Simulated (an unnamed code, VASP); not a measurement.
## SnSe in two plane-wave programs

One calculation is typed for both programs; each brings its own data sets and cutoff. How far apart do they land? The cell is taken from a series of VASP runs on this material, whose earlier steps may have relaxed, scaled or displaced it; both programs get it as it stands.

Main program and level: unnamed code; plane waves, with VASP 6.6.1 beside it; band structure at HSE06.

### 1. Set-up

It takes space group Fm-3m (No. 225, cubic). Conventional cell: a = 6.020 Å, b = 6.020 Å, c = 6.020 Å, α = 90.00°, β = 90.00°, γ = 90.00°. Nearest to Sn lie 6 Se at 3.01 Å. Nearest to Se lie 6 Sn at 3.01 Å. Farther neighbours and most contacts between anions are not listed.

### 2. The unnamed code: band structure, HSE06

The unnamed code runs on its default PAW (the set named soft_2) files.

Levels along a path test the potential and the projectors away from the mesh points.

input.yaml reads:

```yaml
crystal:
  lattice:
    - [0.0, 3.01, 3.01]
    - [3.01, 0.0, 3.01]
    - [3.01, 3.01, 0.0]
  atoms:
    - { symbol: Sn, position: [0.0, 0.0, 0.0] }
    - { symbol: Se, position: [0.5, 0.5, 0.5] }
hamiltonian:
  xc: { exchange: pbe, correlation: pbe, exx: { coeff: 0.25, omega: 0.2 } }
  pseudopotentials: { kind: paw }
kpoints:
  mp_grid: { grid: [4, 4, 4] }
  band_path:
    path:
      - [0.0, 0.0, 0.0]
      - [0.5, 0.0, 0.5]
      - [0.5, 0.22222, 0.72222]
      - [0.40278, 0.34722, 0.75]
      - [0.125, 0.125, 0.25]
      - [0.27778, 0.27778, 0.27778]
      - [0.51389, 0.47222, 0.51389]
      - [0.55556, 0.38889, 0.55556]
      - [0.58333, 0.25, 0.66667]
      - [0.5, 0.30556, 0.69444]
      - [0.5, 0.47222, 0.52778]
      - [0.48611, 0.48611, 0.52778]
      - [0.625, 0.25, 0.625]
      - [0.5, 0.0, 0.5]
    npoints: 1
scf:
  occupations: { method: gaussian, width: 0.03 }
  n_extra_bands: 7
output:
  forces: true
  stress: true
  eigenvalues: true
```

The run is started by

```sh
$ dft run input.yaml --threads 4 --pin off --max-ram 9216MiB --backend cpu --events-out ev --progress --plain --runs-dir out
```

Numbers of over 12 decimals in the logs are rounded to 6 here.

The log of the run:

```text
Warning: output.stress: scf.convergence.dr2_threshold = 1e-7 eV (the SCF's general default) is looser than the 2e-10 eV advised for a printed stress (1e-10 eV for each atom of the cell: 2). What an SCF threshold leaves in a stress goes as its square root, and in the free energy as the threshold itself, and one threshold admits the most on a small cell: [figures from the program's tests cut] Set scf.convergence.dr2_threshold to 2e-10 eV or tighter. The threshold is an SCF's pass mark: one that does not reach it within its budget of iterations ends unconverged, or closes short of it on a stop that the run arms, and scf.convergence.dr2_threshold's page says what that costs each kind of run
Warning: output.stress: scf.exx.energy_threshold = 1e-6 eV is looser than the 2e-8 eV advised for a stress under a hybrid functional (1e-8 eV for each atom of the cell: 2). Every SCF of the exchange loop can meet its threshold on dr2 while the loop round them stops early: no threshold on dr2 bounds what that leaves in the stress. Set scf.exx.energy_threshold to 2e-8 eV or tighter. The threshold is the loop's pass mark: a loop that does not reach it within its budget of cycles ends unconverged, and scf.exx.energy_threshold's page has the law
scf.n_extra_bands = 7 over 15 filled bands (N_el = 30.0): the run solves 22 bands
Engine: dft, aarch64-unknown-linux-gnu
Pseudopotentials: kind: paw
Pseudopotential: Sn, paw, valence charge 14, recommended cutoff 420 eV (normal), Sn.paw
Pseudopotential: Se, paw, valence charge 16, recommended cutoff 420 eV (normal), Se.paw
Functional definition: unnamed
  parameter a_1 = 0.25
  parameter omega_1 = 0.2/angstrom
  exchange = pbe_x + (-a_1)*pbe_x_sr(omega_1) + a_1*exact_x_sr(omega_1)
  correlation = pbe_c
Crystal: 2 atoms, lattice volume = 54.542 Å³
Basis set: ecut = 420 eV, 1067 PW (Γ), exchange–correlation on 60×60×60 points (8 copies of the dense FFT grid, shifted against one another)
Bands: 22, of which v1, the nominal top of the filled ones, is band 15 counted from 1 (14 counted from 0)
Symmetry: 48 space group operations
Space group: Fm-3m (ITA 225), of the structure as read, at distance tolerance 3.8e-5 Å
k-points: 8 of 64
Non-local potential: Sn, projectors of the file, l = 0: 2, l = 1: 2, l = 2: 2, l = 3: 2
Non-local potential: Se, projectors of the file, l = 0: 2, l = 1: 2, l = 2: 3, l = 3: 1
PAW form: soft (Blöchl's): semilocal exchange-correlation on the pseudo side does not see the compensation charge
PAW frozen core: Sn, regenerated for the run's functional, and the local potential with it (the file was generated under x = pbe(κ = 0.804, μ = 0.219515), c = pbe(β = 0.066725))
PAW frozen core: Se, regenerated for the run's functional, and the local potential with it (the file was generated under x = pbe(κ = 0.804, μ = 0.219515), c = pbe(β = 0.066725))
PAW one-centre angular grid: Sn, 590 points (default); XC on 64 Gauss nodes
PAW one-centre angular grid: Se, 590 points (default); XC on 64 Gauss nodes
Initial density: superposition of atomic densities (neutral atoms: chi_scale 0, normalization atom), corrected by the library's trained network
Initial wavefunctions: pseudopotential atomic-orbital guess
Functional: x = pbe(κ = 0.804, μ = 0.219515), c = pbe(β = 0.066725), warm-up for x = pbe(κ = 0.804, μ = 0.219515) + 0.25 (exact − pbe) at short range (hse, ω = 0.2 Å⁻¹), c = pbe(β = 0.066725)
SCF iter   1: F=—  HF=-11494.209685 eV  |F-HF|=—  |Δ(HF+E_count)|=         —  Δρ=2.84e-3  dr2=6.87e-3  ethr=1.77e-3  ⟨swp⟩=11.8  Hψ=824  notcnv=0
preconditioner: auto → none  [insulator: Δε(μ)=0.583 eV  Ē_g=20.048 eV  σ=0.030 eV  W_gap=1.00  n_scr=14 (ndim 8)  ℏωp=22.5 eV  f_vac=0.016  D(μ)=0.00/eV (n_scr^D=0)]
SCF iter   2: F=—  HF=-11494.208821 eV  |F-HF|=—  |Δ(HF+E_count)|=   8.64e-4  Δρ=1.20e-3  dr2=7.71e-4  ethr=2.29e-5  ⟨swp⟩=5.0  Hψ=474  notcnv=0  defer=3
SCF iter   3: F=—  HF=-11494.208749 eV  |F-HF|=—  |Δ(HF+E_count)|=   7.26e-5  Δρ=6.52e-4  dr2=1.82e-4  ethr=2.57e-6  ⟨swp⟩=3.8  Hψ=384  notcnv=0  defer=2
SCF iter   4: F=—  HF=-11494.208795 eV  |F-HF|=—  |Δ(HF+E_count)|=   4.59e-5  Δρ=2.18e-4  dr2=3.51e-5  ethr=6.06e-7  ⟨swp⟩=2.9  Hψ=313  notcnv=0  defer=1
iter 5 solved again at ethr=5.40e-9 eV; its pass at ethr=1.17e-7 eV (dr2=1.62e-6 eV) is discarded
SCF iter   5: F=-11494.208800 eV  HF=-11494.208800 eV  |F-HF|=4.28e-7  |Δ(HF+E_count)|=   5.28e-6  Δρ=4.77e-5  dr2=1.56e-6  ethr=5.40e-9  ⟨swp⟩=4.1  Hψ=728  notcnv=0  defer=1
SCF 1 stopped early in 5 iterations: F = -11494.208800 eV  dr2 = 1.56e-6
  greatest PAW one-centre occupation: 1.000 electrons in one spin orbital (limit 2), on the Se atom at site 1 (counted from 0), in its partial waves of l = 2
Initial density: handed on by an earlier stage of this run
Initial wavefunctions: those handed on with the density
Functional: x = pbe(κ = 0.804, μ = 0.219515) + 0.25 (exact − pbe) at short range (hse, ω = 0.2 Å⁻¹), c = pbe(β = 0.066725)
Exchange kernel: α = 0.2500, screened, ω = 0.2000 Å⁻¹, Wigner–Seitz truncation, v(0) = 1112.6863 eV·Å³, q-mesh 4×4×4, nearest image of the exchange supercell L = 17.03 Å, pair-density grid 15×15×15, without the augmentation charges, whose exchange is taken in its separable form by FFT convolution over the k-point mesh (sized by the pseudopotential files, 24×24×24 at the most), smooth part of the exact exchange by density-matrix convolution
Frozen-core exchange: fock
SCF iter   1: F=—  HF=-11499.678960 eV  |F-HF|=—  |Δ(HF+E_count)|=         —  Δρ=4.72e-3  dr2=1.24e-2  ethr=5.22e-8  ⟨swp⟩=9.0  Hψ=983  notcnv=0
preconditioner: auto → none  [insulator: Δε(μ)=0.495 eV  Ē_g=13.399 eV  σ=0.030 eV  W_gap=1.00  n_scr=14 (ndim 8)  ℏωp=15.9 eV  f_vac=0.009  D(μ)=0.00/eV (n_scr^D=0)]
SCF iter   2: F=—  HF=-11499.671250 eV  |F-HF|=—  |Δ(HF+E_count)|=   7.71e-3  Δρ=2.36e-3  dr2=3.08e-3  ethr=5.22e-8  ⟨swp⟩=5.0  Hψ=636  notcnv=0
SCF iter   3: F=—  HF=-11499.670700 eV  |F-HF|=—  |Δ(HF+E_count)|=   5.51e-4  Δρ=7.56e-4  dr2=8.32e-4  ethr=5.22e-8  ⟨swp⟩=4.1  Hψ=619  notcnv=0
SCF iter   4: F=—  HF=-11499.676161 eV  |F-HF|=—  |Δ(HF+E_count)|=   5.46e-3  Δρ=6.60e-4  dr2=2.32e-4  ethr=5.22e-8  ⟨swp⟩=4.1  Hψ=607  notcnv=0
SCF iter   5: F=—  HF=-11499.676072 eV  |F-HF|=—  |Δ(HF+E_count)|=   8.89e-5  Δρ=8.07e-5  dr2=8.48e-6  ethr=5.22e-8  ⟨swp⟩=4.0  Hψ=443  notcnv=0
SCF iter   6: F=-11499.676127 eV  HF=-11499.676128 eV  |F-HF|=8.67e-7  |Δ(HF+E_count)|=   5.55e-5  Δρ=6.12e-5  dr2=1.96e-6  ethr=7.08e-9  ⟨swp⟩=4.1  Hψ=514  notcnv=0
SCF 2 stopped early in 6 iterations: F = -11499.676127 eV  dr2 = 1.96e-6
hybrid outer 1: dexx = +6.023e-3 eV, tail = 7.19e-5 eV
Exchange kernel: α = 0.2500, screened, ω = 0.2000 Å⁻¹, Wigner–Seitz truncation, v(0) = 1112.6863 eV·Å³, q-mesh 4×4×4, nearest image of the exchange supercell L = 17.03 Å, pair-density grid 15×15×15, without the augmentation charges, whose exchange is taken in its separable form by FFT convolution over the k-point mesh (sized by the pseudopotential files, 24×24×24 at the most), smooth part of the exact exchange by density-matrix convolution
Frozen-core exchange: fock
SCF iter   1: F=—  HF=-11499.676081 eV  |F-HF|=—  |Δ(HF+E_count)|=         —  Δρ=4.04e-5  dr2=4.46e-7  ethr=1.20e-6  ⟨swp⟩=3.2  Hψ=366  notcnv=0
preconditioner: auto → none  [insulator: Δε(μ)=0.487 eV  Ē_g=13.378 eV  σ=0.030 eV  W_gap=1.00  n_scr=14 (ndim 8)  ℏωp=15.9 eV  f_vac=0.009  D(μ)=0.00/eV (n_scr^D=0)]
SCF iter   2: F=—  HF=-11499.676083 eV  |F-HF|=—  |Δ(HF+E_count)|=   1.13e-6  Δρ=2.13e-5  dr2=1.82e-7  ethr=1.21e-9  ⟨swp⟩=4.1  Hψ=567  notcnv=0
SCF iter   3: F=—  HF=-11499.676083 eV  |F-HF|=—  |Δ(HF+E_count)|=   8.93e-9  Δρ=9.45e-6  dr2=9.96e-8  ethr=3.33e-10  ⟨swp⟩=2.0  Hψ=299  notcnv=0
SCF iter   4: F=—  HF=-11499.676083 eV  |F-HF|=—  |Δ(HF+E_count)|=   4.56e-7  Δρ=6.93e-6  dr2=3.85e-8  ethr=5.95e-11  ⟨swp⟩=4.4  Hψ=587  notcnv=0  defer=1
SCF iter   5: F=-11499.676083 eV  HF=-11499.676083 eV  |F-HF|=4.62e-10  |Δ(HF+E_count)|=   1.27e-8  Δρ=6.34e-7  dr2=8.63e-10  ethr=5.95e-11  ⟨swp⟩=3.0  Hψ=323  notcnv=0
SCF 3 converged in 5 iterations: F = -11499.676083 eV  dr2 = 8.63e-10
  Residual-converged pass: ⟨swp⟩=3.0  Hψ=318  notcnv=0  max |occ|·‖R‖ = 2.3e-6 eV (tolerance 2.4e-6 eV)  dr2=8.52e-10  dr2_onsite=8.37e-10  max |Δocc| = 1.8e-38
hybrid outer 2: dexx = +4.295e-7 eV, tail = 1.67e-8 eV, Δε = 3.76e-3 eV (about 1.20e-4 eV left of the loop's levels)
NSCF: frozen V_eff on 14 k-points
hybrid SCF converged: 2 outer / 11 inner (+5 warm-up), last move |dexx| = 4.30e-7 eV, tail = 1.67e-8 eV
Stability not checked: this state was not tested for a lower state beside it, because the functional holds exact exchange (a hybrid, or Hartree-Fock), whose exchange loop this test does not read (fock_operator; see scf.lower_state_search)
Free energy (F): -11499.676083 eV
Frozen-core exchange: fock
Harris-Foulkes:  -11499.676083 eV  (|F-HF|=4.62e-10)
Internal energy: -11499.676083 eV  (E = F + TS)
E sigma→0 (E₀):  -11499.676083 eV
Fermi energy:    9.340330 eV
--- Per-component energies (eV) ---
  E_band       = -554.223751
  E_kinetic    = 300.821328
  E_local      = -3319.770461  (includes V_loc(G=0)·N_el)
  E_nonlocal   = -629.897630
  E_hartree    = 1748.104967
  E_xc         = -384.013400
  E_vxc        = -155.310485  (∫ρ·V_xc dr)
  E_exx        = -104.616977  (= α·E_x^exact, valence–valence)
  E_paw        = -6047.106165  (= ΣΔE_a)
  E_vpaw       = -37.043119  (= ΣTr[D̂ρ^β])
  E_aug_tail   = -0.000576  (compensation charges beyond the density's cutoff)
  E_ewald      = -3062.385987
  E_core_change = -0.811183  (= ΣΔE_core)
  E_smearing   = -0.000000  (= −TS)
  E_closure    = 0.000001  (closes the sum)
  Σ components = -11499.676083   (vs F -11499.676083, Δ=0.00e0)
--- Forces (eV/Å), atoms counted from 1 ---
  atom   1  Sn    -0.00000000     0.00000000    -0.00000000
  atom   2  Se    -0.00000000     0.00000000     0.00000000
  max |Σ_I F_I| component: 1.22e-29 eV/Å
--- Stress (GPa, compression-positive) ---
       -1.830107       0.000000      -0.000000
        0.000000      -1.830107       0.000000
        0.000000       0.000000      -1.830107
  P = ⅓ Tr σ = -1.8301 GPa (-18.301 kbar)
--- Band table (eV; the first three rows and the last of 8) ---
  k-point 0: bands = [... 11 lower, 3.4362, 6.2557, 6.2557, 6.2557, 13.9004, 13.9004, 13.9004, 15.2932, ... 3 higher]
  k-point 1: bands = [... 11 lower, 1.4026, 6.3468, 6.3468, 7.8242, 11.4433, 11.7820, 11.7820, 15.5942, ... 3 higher]
  k-point 2: bands = [... 11 lower, -0.1285, 6.5025, 6.5025, 9.0971, 9.5836, 10.4889, 10.4889, 17.8056, ... 3 higher]
  k-point 7: bands = [... 11 lower, 1.2143, 3.4864, 3.4864, 7.8792, 10.7767, 14.2475, 14.2475, 16.8760, ... 3 higher]
```

The job ended after 46 s (4 threads of Arm Neoverse N1, shared host; peak memory 0.76 GiB; 2.8 min of CPU time).

[end of part 1 of 2]

[Lines on the potential files, build, host, timing and source positions are cut from VASP's logs without a mark.]

[Logs are printed without paths, hosts, clocks, repeated set-up lines and the standing remarks that a program may print on its own settings, such as how far it seeks lower states.]

[Hosts, paths, dates, database ids (printed as entryN), source tags and the programs' standing remarks are cut or masked in the printed files.]
